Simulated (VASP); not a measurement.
# AsP (C2/m) in VASP: notebook

The runs below take AsP through single point, with PBEsol.

Program: VASP 6.6.1. These are calculated values, not measurements. Logs are shortened: lines on timing, memory, paths and dates and some standing lists are left out, and cuts for length are marked.

## Step 1: The cell of the first run

Symmetry: C2/m, No. 12, monoclinic system. The conventional cell has a = 11.576 Å, b = 3.555 Å, c = 4.598 Å, α = 90.00°, β = 92.82°, γ = 90.00°. P (site symmetry m) is surrounded by 2 As at 2.21 Å and 1 P at 2.42 Å. As (site symmetry m) is surrounded by 2 P at 2.21 Å.

The cell comes from a database or a generator and needn't be the stable form of this composition.

## Step 2: Single point, PBEsol (strained and moved within the space group)

File INCAR:

```
ALGO     = Normal         # electronic algorithm
EDIFF    = 1E-6           # SCF threshold, eV
ENCUT    = 520            # plane-wave cutoff, eV
GGA      = PS             # functional
ISIF     = 2              # what is computed and relaxed
ISMEAR   = 0              # smearing method
LASPH    = T              # aspherical terms in the spheres
LCHARG   = F              # write CHGCAR
LREAL    = F              # projectors in reciprocal space
LWAVE    = F              # write WAVECAR
NBANDS   = 18             # bands
NELM     = 100            # most SCF steps
PREC     = Accurate       # precision mode
SIGMA    = 0.05           # smearing width, eV
```

File KPOINTS:

```
k-points
0
Gamma
  10 10 8
```

File POSCAR:

```
AsP
1.0
    5.7878459032     -1.7773730450     -0.0221498921
    5.7878459032      1.7773730450     -0.0221498921
   -0.2086217490      0.0000000000      4.5928405396
P As
2 2
Direct
    0.1001087697      0.1001087697      0.0891727952
    0.8998912303      0.8998912303      0.9108272048
    0.3723241967      0.3723241967      0.6301678258
    0.6276758033      0.6276758033      0.3698321742
```

Potentials or basis: VASP PAW PBE potentials, release 64 (P, As).

The run is started by

```
cat potpaw_PBE.64/P/POTCAR potpaw_PBE.64/As/POTCAR > POTCAR
mpirun -np 1 vasp_std > vasp.out
```

OUTCAR:

```text
EDIFF = 1E-6
   ENCUT = 520
   GGA = PS
   ISIF = 2
   ISMEAR = 0
   LASPH = T
   LREAL = F
   NELM = 100
   PREC = Accurate

 ion  position               nearest neighbor table
   1  0.100  0.100  0.089-   4 2.21   4 2.21   2 2.42
   2  0.900  0.900  0.911-   3 2.21   3 2.21   1 2.42
   3  0.372  0.372  0.630-   2 2.21   2 2.21
   4  0.628  0.628  0.370-   1 2.21   1 2.21

  LATTYP: Found a base centered monoclinic cell.
 ALAT       =    11.5757765730
 B/A-ratio  =     0.3070848912
 C/A-ratio  =     0.3971721645
 COS(beta)  =    -0.0491991275

  Lattice vectors:

 A1 = (   5.7878459032,  -1.7773730450,  -0.0221498921)
 A2 = (   5.7878459032,   1.7773730450,  -0.0221498921)
 A3 = (  -0.2086217490,   0.0000000000,   4.5928405396)

Analysis of symmetry for initial positions (statically):
=====================================================================
 Subroutine PRICEL returns:
 Original cell was already a primitive cell.

 Routine SETGRP: Setting up the symmetry group for a
 base centered monoclinic supercell.

 Subroutine GETGRP returns: Found  4 space group operations
 (whereof  4 operations were pure point group operations)
 out of a pool of  4 trial point group operations.

The static configuration has the point symmetry C_2h.

Analysis of symmetry for dynamics (positions and initial velocities):
=====================================================================
 Subroutine PRICEL returns:
 Original cell was already a primitive cell.

 Routine SETGRP: Setting up the symmetry group for a
 base centered monoclinic supercell.

 Subroutine GETGRP returns: Found  4 space group operations
 (whereof  4 operations were pure point group operations)
 out of a pool of  4 trial point group operations.

The dynamic configuration has the point symmetry C_2h.

 Subroutine INISYM returns: Found  4 space group operations
 (whereof  4 operations are pure point group operations),
 and found     1 'primitive' translations

----------------------------------------------------------------------------------------

                                     Primitive cell

  volume of cell :      94.4782

  direct lattice vectors                    reciprocal lattice vectors
     5.787845903 -1.777373045 -0.022149892     0.086402945 -0.281314045  0.003924703
     5.787845903  1.777373045 -0.022149892     0.086402945  0.281314045  0.003924703
    -0.208621749  0.000000000  4.592840540     0.000833391  0.000000000  0.217768036

  length of vectors
     6.054643322  6.054643322  4.597576237     0.294310149  0.294310149  0.217769631

  position of ions in fractional coordinates (direct lattice)
     0.100108770  0.100108770  0.089172795
     0.899891230  0.899891230  0.910827205
     0.372324197  0.372324197  0.630167826
     0.627675803  0.627675803  0.369832174

  ion indices of the primitive-cell ions
   primitive index   ion index
                 1           1
                 2           2
                 3           3
                 4           4

----------------------------------------------------------------------------------------

 KPOINTS: k-points

Automatic generation of k-mesh.
 Grid dimensions read from file:
 generate k-points for:   10   10    8

 Generating k-lattice:

  Cartesian coordinates                     Fractional coordinates (reciprocal lattice)
     0.008640295 -0.028131404  0.000392470     0.100000000 -0.000000000  0.000000000
     0.008640295  0.028131404  0.000392470    -0.000000000  0.100000000  0.000000000
     0.000104174  0.000000000  0.027221004    -0.000000000 -0.000000000  0.125000000

  Length of vectors
     0.029431015  0.029431015  0.027221204

  Shift w.r.t. Gamma in fractional coordinates (k-lattice)
     0.000000000  0.000000000  0.000000000

 Subroutine IBZKPT returns following result:
 ===========================================

 Found    227 irreducible k-points:

 Following reciprocal coordinates:
            Coordinates               Weight
  0.000000  0.000000  0.000000      1.000000
  0.100000  0.000000 -0.000000      4.000000
  0.200000  0.000000 -0.000000      4.000000
  0.300000 -0.000000  0.000000      4.000000
  0.400000 -0.000000  0.000000      4.000000
  0.500000 -0.000000  0.000000      2.000000
[... 16 lines left out ...]
  0.300000  0.300000  0.000000      2.000000
  0.400000  0.300000  0.000000      4.000000
 [... further k-points ...]
   k-points           NKPTS =    227   k-points in BZ     NKDIM =    227   number of bands    NBANDS=     18
   number of dos      NEDOS =    301   number of ions     NIONS =      4
   total plane-waves  NPLWV =  82944
   dimension x,y,z NGX =    48 NGY =   48 NGZ =   36
   dimension x,y,z NGXF=    96 NGYF=   96 NGZF=   72
   ions per type =               2   2
   NGX,Y,Z   is equivalent  to a cutoff of  13.18, 13.18, 13.02 a.u.
   NGXF,Y,Z  is equivalent  to a cutoff of  26.36, 26.36, 26.03 a.u.
 SYSTEM =  unknown system
   PREC   = accura    normal or accurate (medium, high low for compatibility)
   ISTART =      0    job   : 0-new  1-cont  2-samecut
   ICHARG =      2    charge: 1-file 2-atom 10-const
   ISPIN  =      1    spin polarized calculation?
   LNONCOLLINEAR =      F non collinear calculations
   LSORBIT =      F    spin-orbit coupling
   LASPH  =      T    aspherical Exc in radial PAW
   ENCUT  =  520.0 eV  38.22 Ry    6.18 a.u.  11.26 11.26  8.55*2*pi/ulx,y,z
   NELM   =    100;   NELMIN=  2; NELMDL= -5     # of ELM steps
   EDIFF  = 0.1E-05   stopping-criterion for ELM
   LREAL  =      F    real-space projection
   EDIFFG = 0.1E-04   stopping-criterion for IOM
   NSW    =      0    number of steps for IOM
   IBRION =     -1    ionic relax: 0-MD 1-quasi-New 2-CG
   NFREE  =      0    steps in history (QN), initial steepest desc. (CG)
   ISIF   =      2    stress and relaxation
   ISYM   =      2    0-nonsym 1-usesym 2-fastsym
   POTIM  = 0.5000    time-step for ionic-motion
   TEBEG  =    0.0;   TEEND  =   0.0 temperature during run
   PSTRESS=    0.0 pullay stress
   NELECT =      20.0000    total number of electrons
   NUPDOWN=      -1.0000    fix difference up-down
   EMIN   =  10.00;   EMAX   =-10.00  energy-range for DOS
   EFERMI =   0.00;   METHOD = LEGACY
   ISMEAR =     0;   SIGMA  =   0.05  broadening in eV -4-tet -1-fermi 0-gaus
   EFERMI_NEDOS =   21; number of points for ismear=-14 and -15
   IALGO  =     38    algorithm
   IMIX   =      4    mixing-type and parameters
     AMIX     =   0.40;   BMIX     =  1.00
     AMIX_MAG =   1.60;   BMIX_MAG =  1.00
  volume/ion in A,a.u.               =      23.62       159.39
  Fermi-wavevector in a.u.,A,eV,Ry     =   0.975681  1.843769 12.952103  0.951953
  Thomas-Fermi vector in A             =   2.106239
   LORBIT       =      0    0 simple, 1 ext, 2 COOP (PROOUT), +10 PAW based schemes
   GGA     = PS    functional components
   LHFCALC =     F    Hartree Fock is set to
   AEXX    =    0.0000 exact exchange contribution
   IVDW    =     0    specifies the selected vdW correction
   LEPSILON=     F    determine dielectric tensor
   LRPA    =     F    only Hartree local field effects (RPA)
 non-spin polarized calculation
 Gauss-broadening in eV      SIGMA  =   0.05
  energy-cutoff  :      520.00
  volume of cell :       94.48
 maximum number of plane-waves:      2565
 NGX is ok and might be reduce to    48
   NGX = 23   NGY = 23   NGZ = 17

 number of electron      19.9999999 magnetization

 Free energy of the ion-electron system (eV)
  ---------------------------------------------------
  ext. energy  EPLUGINS =         0.00000000
  ---------------------------------------------------
  free energy    TOTEN  =       -20.07744407 eV

  energy without entropy =      -20.07506666  energy(sigma->0) =      -20.07625537

 E-fermi :   3.9563     XC(G=0):  -9.3068

 val. band max:        3.9541546250   @ k =  -0.4000   0.2000   0.3750
 cond. band min:       3.9577177370   @ k =   0.4000   0.3000   0.3750
 fundamental gap:      0.0035631120
 Fermi energy:         3.9562912228

 k-point     1 :       0.0000    0.0000    0.0000
  band No.  band energies     occupation
      1     -10.7211      2.00000
      2      -9.3128      2.00000
      3      -4.2679      2.00000
      4      -1.1712      2.00000
      5      -1.0439      2.00000
      6       0.0220      2.00000
[... 10 lines left out ...]
     17      11.5960      0.00000
     18      11.6598      0.00000

 k-point     2 :       0.1000    0.0000   -0.0000
  band No.  band energies     occupation
      1     -10.6067      2.00000
      2      -9.2119      2.00000
      3      -4.3528      2.00000
      4      -1.7358      2.00000
      5      -1.1534      2.00000
      6      -0.2636      2.00000
[... 10 lines left out ...]
     17      10.7681      0.00000
     18      11.3913      0.00000

 k-point     3 :       0.2000    0.0000   -0.0000
  band No.  band energies     occupation
      1     -10.2648      2.00000
      2      -8.9097      2.00000
      3      -4.7717      2.00000
      4      -2.9898      2.00000
      5      -1.5353      2.00000
      6      -0.2146      2.00000
[... 10 lines left out ...]
     17       9.5188      0.00000
     18      10.9122      0.00000

 k-point     4 :       0.3000   -0.0000    0.0000
  band No.  band energies     occupation
      1      -9.7004      2.00000
      2      -8.4104      2.00000
      3      -5.6851      2.00000
      4      -4.3438      2.00000
      5      -1.5388      2.00000
      6       0.2093      2.00000
[... 375 lines left out ...]
      4      -5.7090      2.00000
      5      -1.2850      2.00000
      6       0.6870      2.00000
[... 10 lines left out ...]
     17      10.3918      0.00000
     18      12.2718      0.00000

 k-point    23 :       0.3000    0.3000    0.0000
  band No.  band energies     occupation
      1     -10.5600      2.00000
      2      -9.5773      2.00000
      3      -3.9670      2.00000
      4      -1.5623      2.00000
      5      -0.7625      2.00000
      6      -0.1302      2.00000
[... 10 lines left out ...]
     17       9.7956      0.00000
     18      11.4075      0.00000

 k-point    24 :       0.4000    0.3000    0.0000
  band No.  band energies     occupation
      1     -10.4058      2.00000
      2      -9.5331      2.00000
      3      -4.0661      2.00000
      4      -1.9455      2.00000
      5      -0.8638      2.00000
      6      -0.2247      2.00000
[... 10 lines left out ...]
     17       9.7523      0.00000
     18      10.8060      0.00000

 [... further k-points ...]

------------------------ aborting loop because EDIFF is reached ----------------------------------------

  FORCE on cell =-STRESS in cart. coord.  units (eV):
  Direction    XX          YY          ZZ          XY          YZ          ZX
  --------------------------------------------------------------------------------------
  -------------------------------------------------------------------------------------
  Total       -3.2268007      1.5744753      4.1698828      0.0000000      0.0000000      1.5453342
  in kB      -54.7206588     26.7002308     70.7136125      0.0000000      0.0000000     26.2060512
  external PRESSURE =      14.2310615 kB  Pullay stress =       0.0000000 kB

 VOLUME and BASIS-vectors are now :
 -----------------------------------------------------------------------------
  energy-cutoff  :      520.00
  volume of cell :       94.48
      direct lattice vectors                 reciprocal lattice vectors
     5.787845903 -1.777373045 -0.022149892     0.086402945 -0.281314045  0.003924703
     5.787845903  1.777373045 -0.022149892     0.086402945  0.281314045  0.003924703
    -0.208621749  0.000000000  4.592840540     0.000833391  0.000000000  0.217768036

 POSITION                                       TOTAL-FORCE (eV/Angst)
 -----------------------------------------------------------------------------------
      1.14022      0.00000      0.40512        -0.983290      0.000000     -2.889266
     10.22685      0.00000      4.14342         0.983290      0.000000      2.889266
      4.17844      0.00000      2.87777         0.085765      0.000000     -2.705973
      7.18863      0.00000      1.67077        -0.085765      0.000000      2.705973
 -----------------------------------------------------------------------------------
    total drift:                               -0.000000     -0.000000      0.000000

  FREE ENERGIE OF THE ION-ELECTRON SYSTEM (eV)
  ---------------------------------------------------
  free  energy   TOTEN  =       -20.0774440708 eV

  energy  without entropy=      -20.0750666610  energy(sigma->0) =      -20.07625537
```

Run time: 5.2 min. Hardware: 1 thread of Intel Xeon Platinum 8488C (Sapphire Rapids), shared host; peak memory 0.52 GiB.

What came out:

- Free energy: -20.0774 eV
- Pressure: 1.4 GPa
- Largest force: 3.052 eV/Å
- Band gap on the k mesh: none (metal or under the smearing width)

Forces in eV/Å, atoms in the order of the input:
```
P   -0.983  0.000 -2.889
P    0.983  0.000  2.889
As   0.086  0.000 -2.706
As  -0.086  0.000  2.706
```

Stress tensor (GPa, compression positive):
```
-5.47  0.00  2.62
 0.00  2.67  0.00
 2.62  0.00  7.07
```

Caveat: the PAW data sets were made with another functional, which shifts forces and pressure a little.

## Step 3: Single point, PBEsol (strained and moved within a subgroup)

File INCAR:

```
SYSTEM = AsP
ALGO = Normal
EDIFF = 1E-7
ENCUT = 520
GGA = PS
ISIF = 2
ISMEAR = 0
LASPH = .TRUE.
LCHARG = .FALSE.
LREAL = .FALSE.
LWAVE = .FALSE.
NBANDS = 18
NELM = 100
PREC = Accurate
SIGMA = 0.05
```

File KPOINTS:

```
k-points
0
G
  10 10 8
  0 0 0
```

File POSCAR:

```
AsP
1.0
    5.9018726435     -1.8590578280      0.0049159199
    5.9018726435      1.8590578280      0.0049159199
   -0.1901106407      0.0000000000      4.8430627548
P As
2 2
Direct
    0.0944988215      0.0972692838      0.0791328049
    0.9027307162      0.9055011785      0.9208671951
    0.3960297865      0.3932593242      0.5764883356
    0.6067406758      0.6039702135      0.4235116644
```

Potentials or basis: VASP PAW PBE potentials, release 64 (P, As).

The run is started by

```
cat potpaw_PBE.64/P/POTCAR potpaw_PBE.64/As/POTCAR > POTCAR
mpirun -np 1 vasp_std > vasp.out
```

Wall time 6 min (1 thread of Intel Xeon Platinum 8488C (Sapphire Rapids), shared host); peak memory 0.54 GiB.

The run converged. Its results:

| Item | Value |
| --- | --- |
| Free energy | -20.8789 eV |
| Pressure | -8.7 GPa |
| Largest force | 1.012 eV/Å |
| Band gap on the k mesh | 0.36 eV, direct |

Forces on the atoms (eV/Å):
```
P   -0.855 -0.043  0.367
P    0.855 -0.043 -0.367
As   0.720  0.043  0.710
As  -0.720  0.043 -0.710
```

Stress tensor (GPa, compression positive):
```
 -7.44   0.00  -1.07
  0.00 -10.41   0.00
 -1.07   0.00  -8.32
```

Levels at points of the mesh, in eV from the valence-band top:
```csv
k point,band 7,band 8,band 9,band 10,band 11,band 12,band 13,band 14
"(0.00, 0.00, 0.00)",-2.82,-1.72,-1.59,-0.73,1.37,1.60,2.01,2.72
"(0.50, 0.00, 0.00)",-2.46,-2.30,-2.12,-1.67,1.04,1.06,1.69,1.75
"(0.50, 0.50, 0.00)",-2.95,-1.38,-0.95,0.00,0.36,1.62,1.85,2.55
"(0.00, 0.00, 0.50)",-2.25,-1.92,-1.05,-0.61,0.82,1.11,2.43,2.72
"(0.50, 0.00, 0.50)",-4.15,-3.71,-1.37,-1.27,1.78,2.27,3.51,3.70
"(0.50, 0.50, 0.50)",-2.00,-1.89,-1.18,-1.13,1.15,1.45,2.03,2.34
```

Caveat: the PAW data sets were made with another functional, which shifts forces and pressure a little.

## Step 4: Single point, PBEsol (all atoms moved at random, cell strained at random)

File INCAR:

```
SYSTEM = AsP
PREC = Accurate
ENCUT = 520
EDIFF = 1E-6
ISMEAR = 0
SIGMA = 0.05
LREAL = .False.
LASPH = .True.
NELM = 100
ALGO = Normal
ISIF = 2
LWAVE = .False.
LCHARG = .True.
GGA = PS
LELF = .True.
LVHAR = .True.
NBANDS = 18
```

File KPOINTS:

```
regular mesh
0
Gamma
  10 10 8
  0 0 0
```

File POSCAR:

```
AsP
1.0
    5.4326198350     -1.7197619800      0.0876074752
    5.4456894003      1.7618015711      0.0768215705
   -0.1113087208     -0.0149597784      4.6181297451
P As
2 2
Direct
    0.1090337297      0.0921722048      0.0623854375
    0.9050474497      0.9178045994      0.9367496095
    0.3897008370      0.3833820346      0.6008509410
    0.5962151727      0.6066440429      0.4000161636
```

The run is started by

```
cat potpaw_PBE.64/P/POTCAR potpaw_PBE.64/As/POTCAR > POTCAR
mpirun -np 1 vasp_std > vasp.out
```

Run time: 11 min. Hardware: 1 thread of Intel Xeon Platinum 8488C (Sapphire Rapids), shared host; peak memory 0.68 GiB.

It converged, with:

- Free energy: -21.3884 eV
- Pressure: 1.3 GPa
- Largest force: 1.038 eV/Å
- Band gap on the k mesh: 0.43 eV, indirect (least direct gap 0.64 eV)

Forces in eV/Å, atoms in the order of the input:
```
P    0.824  0.339 -0.196
P   -1.011 -0.218  0.091
As  -0.153  0.236 -0.472
As   0.340 -0.357  0.576
```

Stress tensor (GPa, compression positive):
```
 3.35 -0.20  1.80
-0.20  0.01 -1.21
 1.80 -1.21  0.55
```

Levels at points of the mesh, in eV from the valence-band top:
```tsv
k point	band 7	band 8	band 9	band 10	band 11	band 12	band 13	band 14
(0.00, 0.00, 0.00)	-3.56	-2.34	-1.93	-1.06	1.02	1.45	2.08	2.98
(0.50, 0.00, 0.00)	-3.36	-2.74	-2.48	-1.96	0.67	1.04	1.33	1.91
(0.00, 0.50, 0.00)	-3.33	-2.74	-2.46	-2.12	0.80	1.04	1.46	1.84
(0.50, 0.50, 0.00)	-3.72	-1.65	-1.14	0.00	0.64	1.11	2.10	2.74
(0.00, 0.00, 0.50)	-2.98	-2.31	-1.50	-0.76	1.14	1.43	2.57	3.06
(0.50, 0.00, 0.50)	-5.10	-4.67	-1.86	-1.22	1.68	2.13	3.78	4.04
(0.00, 0.50, 0.50)	-4.98	-4.62	-1.85	-1.31	1.54	2.21	3.80	3.95
(0.50, 0.50, 0.50)	-2.37	-1.95	-1.49	-1.33	1.35	1.79	2.29	2.74
```

Caveat: the PAW data sets were made with another functional, which shifts forces and pressure a little.

(Continued in part 2 of 2.)
